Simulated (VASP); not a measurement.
Here is a VASP 6.6.1 calculation.

INCAR

```
  ALGO = Normal
  DIPOL = 0.5 0.5 0.500
  EDIFF = 1E-7
  EDIFFG = -0.01
  ENCUT = 520
  GGA = PE
  IBRION = 2
  IDIPOL = 3
  ISIF = 2
  ISMEAR = 0
  ISPIN = 2
  LASPH = True
  LCHARG = False
  LDIPOL = True
  LMAXMIX = 4
  LORBIT = 11
  LREAL = False
  LWAVE = False
  MAGMOM = 0 0 0 0 2 2
  NELM = 120
  NSW = 60
  PREC = Accurate
  SIGMA = 0.05
```

KPOINTS

```
k-points
0
Gamma
  9 9 1
```

The input POSCAR:

```
VS2
1.0
    3.2685498831      0.0000000000      0.0000000000
   -1.6342749416      2.8306472324      0.0000000000
    0.0000000000      0.0000000000     23.9874843585
S V
4 2
Selective dynamics
Direct
    0.0000000000      0.0000000000      0.3126630491  F F F
    0.3333333333      0.6666666667      0.4313141839  F F F
    0.6666666667      0.3333333333      0.5686858161  T T T
    0.0000000000      0.0000000000      0.6873369509  T T T
    0.6666666667      0.3333333333      0.3719886165  F F F
    0.3333333334      0.6666666667      0.6280113835  T T T
```

Potentials or basis: VASP PAW PBE potentials, release 64 (S, V_sv).

Command:

```console
$ cat potpaw_PBE.64/S/POTCAR potpaw_PBE.64/V_sv/POTCAR > POTCAR
$ mpirun -np 1 vasp_std > vasp.out
```

Question: What does it give for the band gap on the k mesh?

Answer: None (metal or under the smearing width).

Question: Predict the net moment.

Answer: 1.49 μB per cell.

Final structure:
```
CELL_PARAMETERS angstrom
3.26855 0.00000 0.00000
-1.63427 2.83065 0.00000
0.00000 0.00000 23.98748
ATOMIC_POSITIONS crystal
S 0.00000 0.00000 0.31266
S 0.33333 0.66667 0.43131
S 0.66667 0.33333 0.59055
S 0.00000 0.00000 0.71045
V 0.66667 0.33333 0.37199
V 0.33333 0.66667 0.65047
```

Caveat: without dispersion, layers of such crystals drift apart on relaxing, which shifts levels and gaps.

Timing: the PBE relaxation behind this (6 atoms in its input) took 47 min on one MPI rank of AMD EPYC 9R45 (Zen 5). The host was shared with other jobs.
